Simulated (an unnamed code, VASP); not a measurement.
# Cross-check of ZrO2 between VASP and the unnamed code, part 3 of 3

Aim: how closely do two programs agree when they are given the same cell, functional and k mesh? The cell is a member of a volume series, scaled by 0.92 from a relaxed one, so a pressure remains.

VASP 6.6.1 and the unnamed code.

So far: Set-up; the unnamed code: zone-centre phonons, LDA, volume scaled by 0.92; VASP: zone-centre phonons, LDA, volume scaled by 0.92.

## (4) Side by side

Known differences besides the potentials themselves: the two LDA forms differ slightly; the cutoff is 420 eV in the unnamed code and 560 eV in VASP; VASP's log shows a relativistic correction to its local exchange, the unnamed code's none; VASP uses finite displacements, the unnamed code perturbation theory. Total energies have different zeros and are not compared.

Compared:

```csv
quantity,unnamed code,VASP,difference
optical mode 1 (cm⁻¹),147.6,157.4,-6.19 %
optical mode 2 to 3 (cm⁻¹),170.3,173.1,-1.59 %
optical mode 4 to 5 (cm⁻¹),281.9,284.2,-0.82 %
optical mode 6 (cm⁻¹),354.2,359.0,-1.34 %
optical mode 7 (cm⁻¹),380.8,382.0,-0.32 %
optical mode 8 to 9 (cm⁻¹),435.9,441.8,-1.33 %
optical mode 10 to 11 (cm⁻¹),576.4,578.2,-0.31 %
optical mode 12 (cm⁻¹),646.0,649.2,-0.50 %
optical mode 13 to 14 (cm⁻¹),677.8,682.0,-0.62 %
optical mode 15 (cm⁻¹),742.7,745.1,-0.32 %
```

Modes are paired by rising frequency and degeneracy, not by their patterns, so a pair may still set unlike modes beside each other.

## (5) Summary of results

```yaml
r_m_s_difference_of_the_optical_zone_centre_modes_each_program_s_sorted_by_frequency_zone_centre_phonons_lda_volume_scaled_by_0p92: 4.3 cm⁻¹
difference_in_optical_mode_1_zone_centre_phonons_lda_volume_scaled_by_0p92: -6.2 %
```

What this shows: The r.m.s. difference of the optical zone-centre modes, each program's sorted by frequency is 4.3 cm⁻¹ (zone-centre phonons, LDA, volume scaled by 0.92). Among the rows given in per cent, the largest difference of the zone-centre phonons, LDA, volume scaled by 0.92 pair is in optical mode 1, -6.2 %. Such differences can come from data sets, numerical settings and the points named under the comparisons, not from the functional's error against experiment.

Wall times of the underlying runs (LDA, ZrO2, 6 atoms, k-mesh 6×6×4), on shared hosts:

| program | run | cutoff | hardware | wall time |
| --- | --- | --- | --- | --- |
| VASP | finite displacements | 560 eV | 8 MPI ranks of Intel Xeon 6975P-C (Granite Rapids) | not given |
| unnamed code | DFPT phonons | 420 eV | 4 threads of Intel Xeon at 2.60GHz (Ice Lake) | 11 s |

[Lines on the potential files, build, host, timing and source positions are cut from VASP's logs without a mark.]

[Logs are printed without paths, hosts, clocks, repeated set-up lines and the standing remarks that a program may print on its own settings, such as how far it seeks lower states.]

[Hosts, paths, dates, database ids (printed as entryN), source tags and the programs' standing remarks are cut or masked in the printed files.]
